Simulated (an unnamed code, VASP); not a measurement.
## TiAs (P6_3/mmc) in two plane-wave programs

Aim: how closely do two programs agree when they are given the same cell, functional and k mesh? The cell is taken from a series of runs on this material, whose earlier steps may have relaxed, scaled, displaced or heated it; both programs get it as it stands.

Method: plane waves, with VASP 6.6.1 beside it; PBE, in the unnamed code.

**1. The structure**

Symmetry: P6_3/mmc, No. 194, hexagonal system. The conventional cell has a = 3.644 Å, b = 3.644 Å, c = 12.043 Å, α = 90.00°, β = 90.00°, γ = 120.00°. Nearest to Ti lie 6 As at 2.54 to 2.64 Å. As has 6 Ti at 2.54 Å nearest. Nearest to As lie 6 Ti at 2.64 Å. Farther neighbours are not listed.

Structure file:

```cif
data_structure
_symmetry_space_group_name_H-M 'P 1'
_symmetry_Int_Tables_number 1
_cell_length_a 3.6445
_cell_length_b 3.6445
_cell_length_c 12.0435
_cell_angle_alpha 90.000
_cell_angle_beta 90.000
_cell_angle_gamma 120.000
_cell_volume 138.53
loop_
_atom_site_label
_atom_site_type_symbol
_atom_site_fract_x
_atom_site_fract_y
_atom_site_fract_z
_atom_site_occupancy
Ti1 Ti 0.33333 0.66667 0.11749 1
Ti2 Ti 0.66667 0.33333 0.61749 1
Ti3 Ti 0.66667 0.33333 0.88251 1
Ti4 Ti 0.33333 0.66667 0.38251 1
As5 As 0.00000 0.00000 0.00000 1
As6 As 0.00000 0.00000 0.50000 1
As7 As 0.33333 0.66667 0.75000 1
As8 As 0.66667 0.33333 0.25000 1
```

**2. The unnamed code: relaxation of cell and atoms, PBE**

The unnamed code runs on its default PAW (the set named soft_2) files.

The relaxed volume is the usual yardstick between codes: in a stiff, nearly cubic crystal its relative difference is about their pressure difference at one cell divided by the bulk modulus.

File input.yaml:

```yaml
crystal:
  lattice:
    - [3.6444535, 0.0, 0.0]
    - [-1.8222268, 3.1561893, 0.0]
    - [0.0, 0.0, 12.0434803]
  atoms:
    - { symbol: Ti, position: [0.33333333, 0.66666667, 0.11749296] }
    - { symbol: Ti, position: [0.66666667, 0.33333333, 0.61749296] }
    - { symbol: Ti, position: [0.66666667, 0.33333333, 0.88250704] }
    - { symbol: Ti, position: [0.33333333, 0.66666667, 0.38250704] }
    - { symbol: As, position: [0.0, 0.0, 0.0] }
    - { symbol: As, position: [0.0, 0.0, 0.5] }
    - { symbol: As, position: [0.33333333, 0.66666667, 0.75] }
    - { symbol: As, position: [0.66666667, 0.33333333, 0.25] }
basis:
  ecutwfc: 420
  xc_grid: 2
hamiltonian:
  xc: pbe
kpoints:
  mp_grid: { grid: [12, 12, 4] }
scf:
  occupations: { method: fermi_dirac, width: 0.05 }
  max_iter: 150
output:
  forces: true
  stress: true
relax:
  f_tol: 0.01
  max_steps: 60
  cell: {}
checkpoint:
  write: "../pbe.run"
  compress: false
  write_wavefunctions: false
  write_every: 100000
```

Launch:

```console
$ dft run input.yaml --threads 1 --pin off --max-ram 2355MiB --backend cpu --events-out ev --progress --plain --runs-dir out
```

Numbers of over 12 decimals in the logs are rounded to 6 here.

Output:

```text
Engine: dft, x86_64-unknown-linux-gnu
Pseudopotentials: kind: paw
Pseudopotential: Ti, paw, valence charge 12, recommended cutoff 420 eV (normal), Ti.paw
Pseudopotential: As, paw, valence charge 15, recommended cutoff 420 eV (normal), As.paw
Functional definition: PBE
  parameter kappa = 0.804
  parameter beta = 0.066725
  exchange = pbe_x(kappa = kappa, mu = beta*pi^2/3)
  correlation = pbe_c(beta = beta)
Crystal: 8 atoms, lattice volume = 138.531 Å³
Basis set: ecut = 420 eV, 2669 PW (Γ), exchange–correlation on 50×50×162 points (8 copies of the dense FFT grid, shifted against one another)
Bands: 65, of which v1, the nominal top of the filled ones, is band 54 counted from 1 (53 counted from 0)
Symmetry: 24 space group operations
Space group: P63/mmc (ITA 194), of the structure as read, at distance tolerance 5.2e-5 Å
k-points: 57 of 576
Non-local potential: Ti, projectors of the file, l = 0: 3, l = 1: 2, l = 2: 3, l = 3: 1
Non-local potential: As, projectors of the file, l = 0: 2, l = 1: 2, l = 2: 3, l = 3: 1
PAW form: soft (Blöchl's): semilocal exchange-correlation on the pseudo side does not see the compensation charge
PAW one-centre angular grid: Ti, 590 points (default); XC on 64 Gauss nodes
PAW one-centre angular grid: As, 590 points (default); XC on 64 Gauss nodes
Initial density: superposition of atomic densities (neutral atoms: chi_scale 0, normalization atom), corrected by the library's trained network
Initial wavefunctions: pseudopotential atomic-orbital guess
Functional: x = pbe(κ = 0.804, μ = 0.219515), c = pbe(β = 0.066725)
SCF iter   1: F=—  HF=-29430.664887 eV  |F-HF|=—  |Δ(HF+E_count)|=         —  Δρ=1.94e-3  dr2=3.65e-3  ethr=1.77e-3  ⟨swp⟩=5.9  Hψ=13154  notcnv=0
preconditioner: auto → Kerker (q_TF=auto, 2.617 Å⁻¹)  [metal: Δε(μ)=0.042 eV  Ē_g=6.018 eV  σ=0.050 eV  W_gap=0.21  n_scr=52 (ndim 8)  ℏωp=18.9 eV  f_vac=0.000  D(μ)=3.75/eV (n_scr^D=26)]
SCF iter   2: F=—  HF=-29430.663609 eV  |F-HF|=—  |Δ(HF+E_count)|=   1.28e-3  Δρ=1.15e-3  dr2=1.26e-3  ethr=3.38e-6  ⟨swp⟩=2.0  Hψ=7144  notcnv=0
SCF iter   3: F=—  HF=-29430.664212 eV  |F-HF|=—  |Δ(HF+E_count)|=   6.03e-4  Δρ=3.14e-4  dr2=1.24e-4  ethr=1.17e-6  ⟨swp⟩=2.0  Hψ=6539  notcnv=0
SCF iter   4: F=—  HF=-29430.664109 eV  |F-HF|=—  |Δ(HF+E_count)|=   1.03e-4  Δρ=1.39e-4  dr2=2.85e-5  ethr=1.14e-7  ⟨swp⟩=2.0  Hψ=6542  notcnv=0
SCF iter   5: F=—  HF=-29430.664086 eV  |F-HF|=—  |Δ(HF+E_count)|=   2.34e-5  Δρ=4.14e-5  dr2=2.94e-6  ethr=2.64e-8  ⟨swp⟩=2.0  Hψ=6412  notcnv=0
SCF iter   6: F=—  HF=-29430.664085 eV  |F-HF|=—  |Δ(HF+E_count)|=   6.49e-7  Δρ=1.23e-5  dr2=2.95e-7  ethr=2.72e-9  ⟨swp⟩=2.0  Hψ=6540  notcnv=0
SCF iter   7: F=-29430.664085 eV  HF=-29430.664085 eV  |F-HF|=2.44e-8  |Δ(HF+E_count)|=   1.63e-7  Δρ=3.62e-6  dr2=3.78e-8  ethr=9.26e-11  ⟨swp⟩=4.0  Hψ=12982  notcnv=0
SCF 1 converged in 7 iterations: F = -29430.664085 eV  dr2 = 3.78e-8
  greatest PAW one-centre occupation: 0.999 electrons in one spin orbital (limit 2), on the As atom at site 5 (counted from 0), in its partial waves of l = 2
relax step   1: F+E_penalty+E_count = -29430.66408503 eV  Δ(F+E_penalty+E_count) = +0.000e0 eV  max|allowed force component| = 4.507e-2 eV/Å  Δτ_max = 0.0000 Å  P = +0.877 GPa  Ω = 138.531 Å³  (7 SCF iters, dr2 threshold 1.00e-7 eV, accepted)
[...]
relax step   2: F+E_penalty+E_count = -29430.66591173 eV  Δ(F+E_penalty+E_count) = -1.827e-3 eV  max|allowed force component| = 5.017e-2 eV/Å  Δτ_max = 0.0065 Å  P = -0.383 GPa  Ω = 139.949 Å³  energy of the carried Pulay correction = -1.974e-4 eV  (6 SCF iters, dr2 threshold 8.00e-7 eV, accepted)
[...]
relax step   3: F+E_penalty+E_count = -29430.66724620 eV  Δ(F+E_penalty+E_count) = -1.334e-3 eV  max|allowed force component| = 6.568e-3 eV/Å  Δτ_max = 0.0030 Å  P = +0.010 GPa  Ω = 139.508 Å³  energy of the carried Pulay correction = -1.362e-4 eV  (6 SCF iters, dr2 threshold 8.00e-7 eV, accepted)
[...]
relax step   4: F+E_penalty+E_count = -29430.66737895 eV  Δ(F+E_penalty+E_count) = -1.327e-4 eV  max|allowed force component| = 6.485e-3 eV/Å  Δτ_max = 0.0000 Å  P = +0.010 GPa  Ω = 139.508 Å³  stress off target by 1.11e-2 GPa  SCF on the basis re-selected at this cell (its energy is not comparable with the rows above)  (6 SCF iters)
basis re-selected at this cell: Δ(F+E_penalty+E_count) = -1.327e-4 eV, ΔP = -0.000 GPa vs the last step (what re-selecting the basis moved, of the pressure what is left beyond the Pulay correction that the steps carried, after the strain that the cell walked since its last selection, with what the two solves' SCF thresholds leave and, on support functions, any second-order correction that the steps lacked; it is no m [...]
SCF converged after 6 iterations
Free energy (F): -29430.667379 eV
Harris-Foulkes:  -29430.667379 eV  (|F-HF|=1.46e-11)
Internal energy: -29430.636004 eV  (E = F + TS)
E sigma→0 (E₀):  -29430.651692 eV
Entropy (-TS):   -0.031375 eV (-3.922 meV/atom)
Fermi energy:    13.618704 eV
--- Per-component energies (eV) ---
  E_band       = -1388.173277
  E_kinetic    = 1509.605652
  E_local      = -9333.484132  (includes V_loc(G=0)·N_el)
  E_nonlocal   = -2648.394049
  E_hartree    = 4827.488232
  E_xc         = -712.402546
  E_vxc        = -812.834016  (∫ρ·V_xc dr)
  E_paw        = -11533.141814  (= ΣΔE_a)
  E_vpaw       = 241.955908  (= ΣTr[D̂ρ^β])
  E_aug_tail   = 0.000549  (compensation charges beyond the density's cutoff)
  E_ewald      = -11540.307897
  E_smearing   = -0.031375  (= −TS)
  E_closure    = -0.000000  (closes the sum)
  Σ components = -29430.667379   (vs F -29430.667379, Δ=0.00e0)
--- Forces (eV/Å), atoms counted from 1 ---
  atom   1  Ti     0.00000000    -0.00000000     0.00648541
  atom   2  Ti    -0.00000000     0.00000000     0.00648541
  atom   3  Ti    -0.00000000     0.00000000    -0.00648541
  atom   4  Ti     0.00000000    -0.00000000    -0.00648541
  atom   5  As     0.00000000     0.00000000     0.00000000
  atom   6  As     0.00000000     0.00000000     0.00000000
  atom   7  As    -0.00000000     0.00000000     0.00000000
  atom   8  As     0.00000000     0.00000000    -0.00000000
  max |Σ_I F_I| component: 1.16e-17 eV/Å
--- Stress (GPa, compression-positive) ---
        0.011114      -0.000000      -0.000000
       -0.000000       0.011114       0.000000
       -0.000000       0.000000       0.008066
  P = ⅓ Tr σ = 0.0101 GPa (0.101 kbar)
--- Relaxed structure (3 steps of the walk, 3 accepted, 1 SCFs on fresh bases) ---
  F+E_penalty+E_count = -29430.66737895 eV   max|allowed force component| = 6.485e-3 eV/Å   (the final SCF, on the basis selected at the relaxed cell)
  cell:  # Å, volume = 139.5077 Å³
    - [3.649380, 2.8906534603081326e-8, 0]
    - [-1.824690, 3.160456, 0]
    - [0, 0, 12.095659]
  atoms:
    - { symbol: Ti, position: [0.333333, 0.666667, 0.117199] }
    - { symbol: Ti, position: [0.666667, 0.333333, 0.617199] }
    - { symbol: Ti, position: [0.666667, 0.333333, 0.882801] }
    - { symbol: Ti, position: [0.333333, 0.666667, 0.382801] }
    - { symbol: As, position: [0, 0, 0] }
    - { symbol: As, position: [0, 0, 0.5] }
    - { symbol: As, position: [0.333333, 0.666667, 0.750000] }
    - { symbol: As, position: [0.666667, 0.333333, 0.25] }
```

Elapsed: 79 s, on 1 thread of Intel Xeon Platinum 8488C (Sapphire Rapids), shared host; peak memory 0.72 GiB.

**3. VASP: relaxation of cell and atoms, PBE**

The same cell, functional, mesh and smearing now go to VASP, with its own data sets.

Lines of VASP's logs that name or quote its potential files are left out.

File INCAR:

```
SYSTEM = TiAs
PREC = Accurate
ENCUT = 500
EDIFF = 1E-07
NELM = 120
ISMEAR = -1
SIGMA = 0.05
LREAL = .FALSE.
ALGO = Normal
GGA = PE
NBANDS = 42
LASPH = .TRUE.
LORBIT = 11
LWAVE = .FALSE.
LCHARG = .FALSE.
ISIF = 3
IBRION = 2
NSW = 80
EDIFFG = -0.005
GGA_COMPAT = .FALSE.
NELMIN = 4
KPAR = 2
```

File POSCAR:

```
TiAs
1.0
    3.6444530000      0.0000000000      0.0000000000
   -1.8222270000      3.1561890000      0.0000000000
    0.0000000000      0.0000000000     12.0434800000
Ti As
4 4
Direct
    0.3333334248      0.6666666667      0.1174929505
    0.6666668496      0.3333333333      0.6174929505
    0.6666668496      0.3333333333      0.8825070495
    0.3333334248      0.6666666667      0.3825070495
    0.0000000000      0.0000000000      0.0000000000
    0.0000000000      0.0000000000      0.5000000000
    0.3333334248      0.6666666667      0.7500000000
    0.6666668496      0.3333333333      0.2500000000
```

File KPOINTS:

```
Automatic mesh
0
Gamma
12 12 4
0 0 0
```

The projector-augmented-wave data sets are Ti_sv and As (PBE family, release 64).

Launch:

```console
$ mpirun -np 2 vasp_std
```

Output:

```text
[banner, memory and clock lines left out]
running    2 mpi-ranks, on    1 nodes
 distrk:  each k-point on    1 cores,    2 groups
 distr:  one band on    1 cores,    1 groups

 POSCAR found type information on POSCAR TiAs
 POSCAR found :  2 types and       8 ions
 LDA part: xc-table for (Slater+PW92), standard interpolation
 POSCAR, INCAR and KPOINTS ok, starting setup
 FFT: planning ... GRIDC
 FFT: planning ... GRID_SOFT
 FFT: planning ... GRID
 WAVECAR not read
 entering main loop
       N       E                     dE             d eps       ncg     rms          rms(c)
DAV:   1     0.827070129170E+03    0.82707E+03   -0.32422E+04  4788   0.174E+03
DAV:   2     0.554314694220E+02   -0.77164E+03   -0.75591E+03  4788   0.534E+02
DAV:   3    -0.532808003053E+02   -0.10871E+03   -0.10675E+03  7310   0.170E+02
DAV:   4    -0.655768675200E+02   -0.12296E+02   -0.12233E+02  7256   0.510E+01
DAV:   5    -0.662657178984E+02   -0.68885E+00   -0.68776E+00  7144   0.113E+01    0.224E+01
DAV:   6    -0.578324108455E+02    0.84333E+01   -0.75579E+01  6240   0.508E+01    0.630E+00
DAV:   7    -0.574571234622E+02    0.37529E+00   -0.94434E+00  6576   0.178E+01    0.403E+00
DAV:   8    -0.574358246368E+02    0.21299E-01   -0.70112E-01  6662   0.436E+00    0.105E+00
DAV:   9    -0.574354410020E+02    0.38363E-03   -0.12196E-01  7078   0.221E+00    0.407E-01
DAV:  10    -0.574370254324E+02   -0.15844E-02   -0.54582E-03  7064   0.500E-01    0.775E-02
DAV:  11    -0.574369724290E+02    0.53003E-04   -0.98411E-04  7508   0.190E-01    0.392E-02
DAV:  12    -0.574369675453E+02    0.48837E-05   -0.14838E-04  7052   0.718E-02    0.115E-02
DAV:  13    -0.574369635911E+02    0.39542E-05   -0.14243E-05  7032   0.283E-02    0.270E-03
DAV:  14    -0.574369647513E+02   -0.11602E-05   -0.89670E-07  6006   0.706E-03    0.136E-03
DAV:  15    -0.574369647657E+02   -0.14363E-07   -0.14015E-07  4144   0.283E-03
   1 F= -.57436965E+02 E0= -.57421288E+02  d E =-.574370E+02
[...]
2 F= -.57438165E+02 E0= -.57422071E+02  d E =-.120000E-02
[...]
3 F= -.57441385E+02 E0= -.57425486E+02  d E =-.442016E-02
[...]
4 F= -.57441519E+02 E0= -.57425693E+02  d E =-.134534E-03
 trial-energy change:   -0.000135  1 .order   -0.000135   -0.000190   -0.000079
 step:   1.5526(harm=  1.5526)  dis= 0.00169  next Energy=   -57.441548 (dE=-0.163E-03)
 bond charge predicted
       N       E                     dE             d eps       ncg     rms          rms(c)
DAV:   1    -0.574413641777E+02    0.15522E-03   -0.12448E-02  6184   0.153E+00    0.635E-02
DAV:   2    -0.574415800860E+02   -0.21591E-03   -0.28246E-03  4932   0.341E-01    0.442E-02
DAV:   3    -0.574415507640E+02    0.29322E-04   -0.15247E-04  6986   0.909E-02    0.165E-02
DAV:   4    -0.574415475177E+02    0.32462E-05   -0.28023E-05  6616   0.305E-02    0.416E-03
DAV:   5    -0.574415474953E+02    0.22466E-07   -0.55614E-06  7156   0.129E-02    0.348E-03
DAV:   6    -0.574415475678E+02   -0.72568E-07   -0.11148E-06  5744   0.719E-03    0.169E-03
DAV:   7    -0.574415476091E+02   -0.41252E-07   -0.22967E-07  4486   0.327E-03
   5 F= -.57441548E+02 E0= -.57425772E+02  d E =-.162688E-03
 curvature:  -0.78 expect dE=-0.181E-05 dE for cont linesearch -0.122E-09
 trial: gam= 0.01140 g(F)=  0.118E-05 g(S)=  0.113E-05 ort = 0.182E-06 (trialstep = 0.104E+01)
 search vector abs. value=  0.234E-05
 reached required accuracy - stopping structural energy minimisation
```

[end of part 1 of 2]

[Lines on the potential files, build, host, timing and source positions are cut from VASP's logs without a mark.]

[Logs are printed without paths, hosts, clocks, repeated set-up lines and the standing remarks that a program may print on its own settings, such as how far it seeks lower states.]

[Hosts, paths, dates, database ids (printed as entryN), source tags and the programs' standing remarks are cut or masked in the printed files.]

[VASP runs that did not converge can be left out without a line of their own.]
